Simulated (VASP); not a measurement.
# AlAs: GW quasiparticle gap

Aim: the quasiparticle gap of AlAs, and what it costs to get it. The cell is of the zinc-blende type, one of the forms listed for this formula. The start is a cell from a database of measured crystal structures.

Main program and level: VASP 6.6.1; PBE; plane waves and PAW (Al_GW, As_GW), in the first sound run; inputs show where later runs differ.

## 1. The structure

It takes space group F-43m (No. 216, cubic). Conventional cell: a = 5.661 Å, b = 5.661 Å, c = 5.661 Å, α = 90.00°, β = 90.00°, γ = 90.00°. Nearest to Al lie 4 As at 2.45 Å. Nearest to As lie 4 Al at 2.45 Å. Farther neighbours are not listed.

## 2. Ground state

The orbitals come from a self-consistent PBE run with a tight EDIFF and a narrow smearing. KPOINTS_OPT adds the bands along a path, which shows whether the mesh holds the band edges.

INCAR reads:

```
SYSTEM = AlAs
PREC = Accurate
ENCUT = 300
EDIFF = 1E-08
NELM = 100
ISMEAR = 0
SIGMA = 0.01
LREAL = .FALSE.
ALGO = Normal
GGA = PE
NBANDS = 10
LORBIT = 11
LWAVE = .TRUE.
LCHARG = .FALSE.
KPAR = 8
```

POSCAR reads:

```
AlAs
1.0
    0.0000000000      2.8304000000      2.8304000000
    2.8304000000      0.0000000000      2.8304000000
    2.8304000000      2.8304000000      0.0000000000
Al As
1 1
Direct
    0.0000000000      0.0000000000      0.0000000000
    0.2500000000      0.2500000000      0.2500000000
```

KPOINTS reads:

```
Automatic mesh
0
Gamma
6 6 6
0 0 0
```

KPOINTS_OPT reads:

```
Line mode
12
Line-mode
Reciprocal
  0.00000000   0.00000000   0.00000000 GAMMA
  0.50000000   0.00000000   0.50000000 X

  0.50000000   0.00000000   0.50000000 X
  0.50000000   0.25000000   0.75000000 W

  0.50000000   0.25000000   0.75000000 W
  0.37500000   0.37500000   0.75000000 K

  0.37500000   0.37500000   0.75000000 K
  0.00000000   0.00000000   0.00000000 GAMMA

  0.00000000   0.00000000   0.00000000 GAMMA
  0.50000000   0.50000000   0.50000000 L

  0.50000000   0.50000000   0.50000000 L
  0.62500000   0.25000000   0.62500000 U

  0.62500000   0.25000000   0.62500000 U
  0.50000000   0.25000000   0.75000000 W

  0.50000000   0.25000000   0.75000000 W
  0.50000000   0.50000000   0.50000000 L

  0.50000000   0.50000000   0.50000000 L
  0.37500000   0.37500000   0.75000000 K

  0.62500000   0.25000000   0.62500000 U
  0.50000000   0.00000000   0.50000000 X
```

Potentials, in the order of the species: Al_GW and As_GW (PBE family, release 64).

Run with:

```sh
$ mpirun -np 8 vasp_std
```

What it wrote:

```text
[banner, memory and clock lines left out]
running    8 mpi-ranks, on    1 nodes
 distrk:  each k-point on    1 cores,    8 groups
 distr:  one band on    1 cores,    1 groups

 POSCAR found type information on POSCAR AlAs
 POSCAR found :  2 types and       2 ions
|                                                                             |
|           W    W    AA    RRRRR   N    N  II  N    N   GGGG   !!!           |
|           W    W   A  A   R    R  NN   N  II  NN   N  G    G  !!!           |
|           W    W  A    A  R    R  N N  N  II  N N  N  G       !!!           |
|           W WW W  AAAAAA  RRRRR   N  N N  II  N  N N  G  GGG   !            |
|           WW  WW  A    A  R   R   N   NN  II  N   NN  G    G                |
|           W    W  A    A  R    R  N    N  II  N    N   GGGG   !!!           |
|                                                                             |
|     For optimal performance we recommend to set                             |
|       NCORE = 2 up to number-of-cores-per-socket                            |
|     NCORE specifies how many cores store one orbital (NPAR=cpu/NCORE).      |
|     This setting can greatly improve the performance of VASP for DFT.       |
|     The default, NCORE=1 might be grossly inefficient on modern             |
|     multi-core architectures or massively parallel machines. Do your        |
|     Unfortunately you need to use the default for GW and RPA                |
|     calculations (for HF NCORE is supported but not extensively tested      |
|     yet).                                                                   |
|                                                                             |

 LDA part: xc-table for (Slater+PW92), standard interpolation
 POSCAR, INCAR and KPOINTS ok, starting setup
 FFT: planning ... GRIDC
 FFT: planning ... GRID_SOFT
 FFT: planning ... GRID
 WAVECAR not read
 entering main loop
       N       E                     dE             d eps       ncg     rms          rms(c)
DAV:   1     0.869669586198E+01    0.86967E+01   -0.28873E+03   320   0.481E+02
DAV:   2    -0.895227288943E+01   -0.17649E+02   -0.17006E+02   446   0.749E+01
DAV:   3    -0.958901956859E+01   -0.63675E+00   -0.63621E+00   388   0.153E+01
DAV:   4    -0.959782274555E+01   -0.88032E-02   -0.88024E-02   470   0.171E+00
DAV:   5    -0.959787970911E+01   -0.56964E-04   -0.56962E-04   360   0.127E-01    0.274E+00
DAV:   6    -0.940488854838E+01    0.19299E+00   -0.34686E-01   350   0.233E+00    0.150E+00
DAV:   7    -0.937071934214E+01    0.34169E-01   -0.17534E-01   386   0.180E+00    0.465E-01
DAV:   8    -0.937146876124E+01   -0.74942E-03   -0.12951E-02   346   0.583E-01    0.575E-02
DAV:   9    -0.937165744976E+01   -0.18869E-03   -0.52918E-04   402   0.133E-01    0.261E-02
DAV:  10    -0.937173022459E+01   -0.72775E-04   -0.11981E-04   370   0.609E-02    0.500E-03
DAV:  11    -0.937173243713E+01   -0.22125E-05   -0.16255E-05   388   0.186E-02    0.443E-03
DAV:  12    -0.937173160481E+01    0.83231E-06   -0.40876E-06   354   0.857E-03    0.359E-04
DAV:  13    -0.937173164007E+01   -0.35259E-07   -0.23432E-07   376   0.274E-03    0.236E-04
DAV:  14    -0.937173161869E+01    0.21387E-07   -0.13219E-08   374   0.660E-04    0.786E-05
DAV:  15    -0.937173163460E+01   -0.15915E-07   -0.92826E-10   196   0.151E-04    0.220E-05
DAV:  16    -0.937173164052E+01   -0.59235E-08   -0.24632E-10   184   0.883E-05
   1 F= -.93717316E+01 E0= -.93717316E+01  d E =-.140082E-44
 Start KPOINTS_OPT (optional k-point list driver)
k-point batch [1-16\120]
       N       E                     dE             ncg
DAV:   1     0.187452696577E+03   -0.18975E+04      320
DAV:   2    -0.105035625741E+03   -0.29249E+03      498
DAV:   3    -0.112739345620E+03   -0.77037E+01      426
DAV:   4    -0.112795575459E+03   -0.56230E-01      424
DAV:   5    -0.112796595782E+03   -0.10203E-02      442
DAV:   6    -0.112796631038E+03   -0.35256E-04      450
DAV:   7    -0.112796631217E+03   -0.17887E-06      448
DAV:   8    -0.112796631219E+03   -0.23806E-08      414
[...]
k-point batch [113-120\120]
       N       E                     dE             ncg
DAV:   1     0.183695648114E+04   -0.16922E+04      160
DAV:   2     0.170968343425E+04   -0.12727E+03      226
DAV:   3     0.170562072988E+04   -0.40627E+01      258
DAV:   4     0.170560617493E+04   -0.14555E-01      204
DAV:   5     0.170560610206E+04   -0.72869E-04      256
DAV:   6     0.170560610157E+04   -0.48750E-06      212
DAV:   7     0.170560610157E+04   -0.12144E-08      260
 writing wavefunctions
```

It took 7.6 s on 8 MPI ranks of AMD EPYC 7R43, shared host; peak memory 0.83 GiB.

The logs omit lines about the potential files and the build; timing stands in the text.

Parts of OUTCAR (step 2):

```text
ion  position               nearest neighbor table
   1  0.000  0.000  0.000-   2 2.45   2 2.45   2 2.45   2 2.45
   2  0.250  0.250  0.250-   1 2.45   1 2.45   1 2.45   1 2.45

  LATTYP: Found a face centered cubic cell.
 ALAT       =     5.6608000000

 Subroutine GETGRP returns: Found 24 space group operations
 (whereof 24 operations were pure point group operations)

The static configuration has the point symmetry T_d .

 Found     16 irreducible k-points:

   k-points           NKPTS =     16   k-points in BZ     NKDIM =     16   number of bands    NBANDS=     10

   dimension x,y,z NGX =    24 NGY =   24 NGZ =   24
   dimension x,y,z NGXF=    48 NGYF=   48 NGZF=   48

   ENCUT  =  300.0 eV  22.05 Ry    4.70 a.u.   5.65  5.65  5.65*2*pi/ulx,y,z

   NELECT =       8.0000    total number of electrons

 k-points in reciprocal lattice and weights: Automatic mesh
   0.00000000  0.00000000  0.00000000       0.005
   0.16666667  0.00000000  0.00000000       0.037
   0.33333333  0.00000000  0.00000000       0.037
   0.50000000  0.00000000  0.00000000       0.019
   0.16666667  0.16666667  0.00000000       0.028
   0.33333333  0.16666667  0.00000000       0.111
   0.50000000  0.16666667  0.00000000       0.111
  -0.33333333  0.16666667  0.00000000       0.111
  -0.16666667  0.16666667  0.00000000       0.056
[...]
-0.33333333  0.33333333  0.16666667       0.111
  -0.33333333  0.50000000  0.16666667       0.056

 average (electrostatic) potential at core
       1 -53.9673       2 -50.0331

 E-fermi :   3.5274

 k-point     1 :       0.0000    0.0000    0.0000
  band No.  band energies     occupation
      1      -8.4377      2.00000
      2       3.4305      2.00000
      3       3.4305      2.00000
      4       3.4305      2.00000
      5       5.4773      0.00000
      6       7.7140      0.00000
      7       7.7140      0.00000
      8       7.7140      0.00000
      9      12.2960      0.00000
    ...

 k-point     2 :       0.1667    0.0000    0.0000
  band No.  band energies     occupation
      1      -8.1692      2.00000
      2       1.3327      2.00000
      3       3.1670      2.00000
      4       3.1670      2.00000
      5       6.2486      0.00000
      6       8.1506      0.00000
      7       8.1506      0.00000
      8       8.6208      0.00000
      9      11.6616      0.00000
    ...

 k-point     3 :       0.3333    0.0000    0.0000
  band No.  band energies     occupation
      1      -7.4895      2.00000
      2      -1.0645      2.00000
      3       2.7659      2.00000
      4       2.7659      2.00000
      5       5.7928      0.00000
      6       8.2894      0.00000
      7       8.2894      0.00000
      8      10.9284      0.00000
      9      12.4724      0.00000
    ...

  Total        0.7640657      0.7640657      0.7640657     -0.0000000      0.0000000      0.0000000
  in kB       26.9940360     26.9940360     26.9940360     -0.0000000      0.0000000      0.0000000
  external PRESSURE =      26.9940360 kB  Pullay stress =       0.0000000 kB

  energy-cutoff  :      300.00
  volume of cell :       45.35
      direct lattice vectors                 reciprocal lattice vectors
     0.000000000  2.830400000  2.830400000    -0.176653477  0.176653477  0.176653477
     2.830400000  0.000000000  2.830400000     0.176653477 -0.176653477  0.176653477
     2.830400000  2.830400000  0.000000000     0.176653477  0.176653477 -0.176653477

 POSITION                                       TOTAL-FORCE (eV/Angst)
 -----------------------------------------------------------------------------------
      0.00000      0.00000      0.00000         0.000000      0.000000      0.000000
      1.41520      1.41520      1.41520        -0.000000     -0.000000     -0.000000
 -----------------------------------------------------------------------------------
    total drift:                               -0.000002     -0.000002     -0.000002

  FREE ENERGIE OF THE ION-ELECTRON SYSTEM (eV)
  ---------------------------------------------------
  free  energy   TOTEN  =        -9.3717316405 eV

  energy  without entropy=       -9.3717316405  energy(sigma->0) =       -9.37173164

 total charge
# of ion       s       p       d       tot
------------------------------------------
    1        0.479   0.464   0.071   1.014
    2        1.172   1.657   0.024   2.854
--------------------------------------------------
tot          1.651   2.121   0.095   3.868

[... 3 further parts left out ...]
```

Numbers from this step:

```
free energy (TOTEN)               : -9.372 eV
Fermi energy                      : 3.527 eV
pressure                          : 2.699 GPa
least gap on mesh and path        : 1.432 eV
least direct gap on mesh and path : 2.047 eV
```

The highest empty bands on the path are converged less tightly, to about 0.1 eV. Electronic bands along the path, in eV, zero at the valence-band top; v1 is the highest filled band, c1 the lowest empty one:

| point | v3 | v2 | v1 | c1 | c2 | c3 | c4 |
| --- | --- | --- | --- | --- | --- | --- | --- |
| Γ | 0.00 | 0.00 | 0.00 | 2.05 | 4.28 | 4.28 | 4.28 |
| 0.55 of the way | -3.52 | -1.48 | -1.48 | 2.40 | 3.56 | 7.19 | 7.19 |
| X | -5.43 | -2.18 | -2.18 | 1.43 | 2.29 | 10.33 | 10.33 |
| 0.45 of the way | -5.31 | -2.63 | -2.50 | 2.33 | 3.22 | 8.40 | 9.12 |
| W | -5.09 | -3.18 | -2.83 | 4.33 | 5.64 | 5.70 | 6.05 |
| 0.55 of the way | -5.14 | -3.34 | -2.25 | 3.00 | 5.06 | 6.84 | 7.52 |
| K | -5.18 | -3.42 | -1.80 | 2.23 | 4.97 | 8.17 | 8.32 |
| 0.45 of the way | -3.96 | -2.25 | -0.57 | 3.68 | 5.15 | 5.35 | 5.96 |
| Γ | 0.00 | 0.00 | 0.00 | 2.05 | 4.28 | 4.28 | 4.28 |
| 0.45 of the way | -3.05 | -0.42 | -0.42 | 2.68 | 4.88 | 4.88 | 6.10 |
| L | -5.58 | -0.83 | -0.83 | 2.14 | 4.68 | 4.68 | 7.75 |
| 0.45 of the way | -5.37 | -2.29 | -1.19 | 3.01 | 4.80 | 5.67 | 7.89 |
| U | -5.18 | -3.42 | -1.80 | 2.23 | 4.97 | 8.17 | 8.32 |
| 0.55 of the way | -5.13 | -3.31 | -2.39 | 3.28 | 5.10 | 6.58 | 7.23 |
| W | -5.09 | -3.18 | -2.83 | 4.33 | 5.64 | 5.70 | 6.05 |
| 0.55 of the way | -5.31 | -2.51 | -1.43 | 3.56 | 4.21 | 6.35 | 7.81 |
| L | -5.58 | -0.83 | -0.83 | 2.14 | 4.68 | 4.68 | 7.75 |
| 0.45 of the way | -5.37 | -2.29 | -1.19 | 3.01 | 4.80 | 5.67 | 7.89 |
| K | -5.18 | -3.42 | -1.80 | 2.23 | 4.97 | 8.17 | 8.32 |
| jump to U | -5.18 | -3.42 | -1.80 | 2.23 | 4.97 | 8.17 | 8.32 |
| 0.55 of the way | -5.37 | -2.64 | -2.10 | 1.75 | 2.89 | 9.64 | 9.69 |
| X | -5.43 | -2.18 | -2.18 | 1.43 | 2.29 | 10.33 | 10.33 |

Of the projections kept (Al, As), the largest for each band there; the rest of the weight can lie on other orbitals:

| point | v3 | v2 | v1 | c1 | c2 | c3 | c4 |
| --- | --- | --- | --- | --- | --- | --- | --- |
| Γ | As 0.84 | As 0.84 | As 0.84 | As 0.61 | Al 0.76 | Al 0.76 | Al 0.76 |
| X | Al 0.57 | As 0.72 | As 0.72 | Al 0.55 | Al 0.65 | Al 0.50 | Al 0.50 |
| W | Al 0.61 | As 0.75 | As 0.67 | As 0.77 | As 0.56 | Al 0.64 | Al 0.65 |
| K | Al 0.59 | As 0.71 | As 0.73 | Al 0.59 | As 0.55 | As 0.51 | Al 0.57 |
| Γ | As 0.84 | As 0.84 | As 0.84 | As 0.61 | Al 0.76 | Al 0.76 | Al 0.76 |
| L | As 0.51 | As 0.77 | As 0.77 | Al 0.58 | Al 0.65 | Al 0.65 | As 0.71 |

The electronic bands as a text plot (rows in eV, shown from -5.6 to 4.3 only):

```
    4.1 |++ +       +++         +++                ++++       +
    3.7 |  + +              +++                  +   +
    3.3 |   + +        +   +   +                      +
    2.8 | +    +   ++     +     +   ++     +++  +         ++   +
    2.4 |+   +  +++     ++       + +  ++  +   ++       + +  ++  +
    2.0 |     +    +              +     ++              +     +
    1.6 |      ++++                                            ++
    1.2 |
    0.8 |
    0.4 |
    0.0 |*                     ******
   -0.4 |***                 ** **   ***
   -0.9 | * *               *  *   *    ****           ***
   -1.3 |                 **    *           **       *** ***
   -1.7 |  * **          *    *     *      *  **            **
   -2.1 |   *  ****     *    * *                *   * *   *   ***
   -2.5 |          **  *             *      *    * * *     *   *
   -2.9 |           ***     *                *    *
   -3.3 |            *******  *               *******       ***
   -3.7 |    *                        *
   -4.1 |     *              *         *
   -4.5 |      *            *
   -5.0 |       *    ***  **                  * *****        *
   -5.4 |        ****   **              ****** *     ******** ***
         Γ       X    W  K        Γ      L     U  W     L   K|U X
```

The cell has a gap of 1.43 eV on mesh and path and a pressure of +2.7 GPa, which holds the misfit of the given cell and coordinates with this functional, and any error of cutoff, mesh and data sets. Spin-orbit coupling is left out, which can shift or reorder these edges.

## 3. Empty bands

The next step needs empty bands that the ground-state run didn't converge, so the Hamiltonian is diagonalised exactly for NBANDS bands, in a single step. LOPTICS writes the k-derivatives of the orbitals (WAVEDER), which give the long-wavelength limit of the screening.

INCAR reads:

```
SYSTEM = AlAs
PREC = Accurate
ENCUT = 300
ISMEAR = 0
SIGMA = 0.01
LREAL = .FALSE.
GGA = PE
NBANDS = 104
ALGO = Exact
NELM = 1
LWAVE = .TRUE.
LCHARG = .FALSE.
LOPTICS = .TRUE.
NEDOS = 1000
CSHIFT = 0.1
```

POSCAR is that of step 2.

KPOINTS is that of step 2.

Run with:

```sh
$ mpirun -np 8 vasp_std
```

What it wrote:

```text
[banner, memory and clock lines left out]
running    8 mpi-ranks, on    1 nodes
 distrk:  each k-point on    8 cores,    1 groups
 distr:  one band on    1 cores,    8 groups

 POSCAR found type information on POSCAR AlAs
 POSCAR found :  2 types and       2 ions
 [... a notice as in an earlier step ...]

 LDA part: xc-table for (Slater+PW92), standard interpolation
 found WAVECAR, reading the header
  number of bands has changed, file:    10 present:   104
  trying to continue reading WAVECAR, but it might fail
 POSCAR, INCAR and KPOINTS ok, starting setup
 FFT: planning ... GRIDC
 FFT: planning ... GRID_SOFT
 FFT: planning ... GRID
 reading WAVECAR
 random initialization beyond band           10
 the WAVECAR file was read successfully
 initial charge from wavefunction
 entering main loop
       N       E                     dE             d eps       ncg     rms          rms(c)
DIA:   1    -0.937173163939E+01   -0.93717E+01    0.00000E+00     0   0.000E+00
   1 F= -.93717316E+01 E0= -.93717316E+01  d E =-.800589E-79
 writing wavefunctions
 optical routines
 imaginary and real dielectric function
 recalculating local potential from charge density
 direction            1
 direction            2
 direction            3
```

It took 5.8 s on 8 MPI ranks; peak memory 0.71 GiB; 37 s of CPU time.

Parts of OUTCAR (step 3):

```text
The static configuration has the point symmetry T_d .

 Found     16 irreducible k-points:

   k-points           NKPTS =     16   k-points in BZ     NKDIM =     16   number of bands    NBANDS=    104

   NELECT =       8.0000    total number of electrons

 E-fermi :   3.5619

 k-point     1 :       0.0000    0.0000    0.0000
  band No.  band energies     occupation
      1      -8.4377      2.00000
      2       3.4305      2.00000
      3       3.4305      2.00000
      4       3.4305      2.00000
      5       5.4773      0.00000
      6       7.7140      0.00000
      7       7.7140      0.00000
      8       7.7140      0.00000
      9      12.2959      0.00000
    ...

 k-point     3 :       0.3333    0.0000    0.0000
  band No.  band energies     occupation
      1      -7.4895      2.00000
      2      -1.0645      2.00000
      3       2.7659      2.00000
      4       2.7659      2.00000
      5       5.7928      0.00000
      6       8.2894      0.00000
      7       8.2894      0.00000
      8      10.9285      0.00000
      9      12.4724      0.00000
    ...

  Total        0.7640409      0.7640409      0.7640409      0.0000000      0.0000000      0.0000000
  in kB       26.9931601     26.9931601     26.9931601      0.0000000      0.0000000      0.0000000
  external PRESSURE =      26.9931601 kB  Pullay stress =       0.0000000 kB

 POSITION                                       TOTAL-FORCE (eV/Angst)
 -----------------------------------------------------------------------------------
      0.00000      0.00000      0.00000        -0.000000     -0.000000     -0.000000
      1.41520      1.41520      1.41520         0.000000      0.000000      0.000000
 -----------------------------------------------------------------------------------
    total drift:                               -0.000002     -0.000002     -0.000002

  FREE ENERGIE OF THE ION-ELECTRON SYSTEM (eV)
  ---------------------------------------------------
  free  energy   TOTEN  =        -9.3717316394 eV

  energy  without entropy=       -9.3717316394  energy(sigma->0) =       -9.37173164

 plasma frequency squared (from intraband transitions) (eV^2)
  --------------------------------------------------------------------------------------
       0.000       0.000       0.000
       0.000       0.000       0.000
      -0.000      -0.000       0.000

[... 11 parts as in an earlier step ...]

[... 1 further part left out ...]
```

The gap is read on the k-mesh alone, so it is an upper bound where the band edges lie off the mesh.

This step gave:

- gap on the k-mesh: 1.432 eV
- least direct gap on the k-mesh: 2.047 eV

WAVECAR now holds 104 bands for 8 electrons. Its independent-particle dielectric tensor has xx, yy, zz = 11.5, 11.5, 11.5 on this mesh, which isn't tested for convergence in mesh or bands and lacks local fields.

(Continued in part 2 of 3.)

[Lines on the potential files, build, host, timing and source positions are cut from VASP's logs without a mark.]

[Logs are printed without paths, hosts, clocks, repeated set-up lines and the standing remarks that a program may print on its own settings, such as how far it seeks lower states.]

[Hosts, paths, dates, database ids (printed as entryN), source tags and the programs' standing remarks are cut or masked in the printed files.]

[Pressures printed for these runs are not shown converged in the cutoff: they can be off by several GPa and have the wrong sign.]

[In band tables of VASP the shares of atoms and orbitals are scaled to a sum of 1 inside the atoms' spheres.]
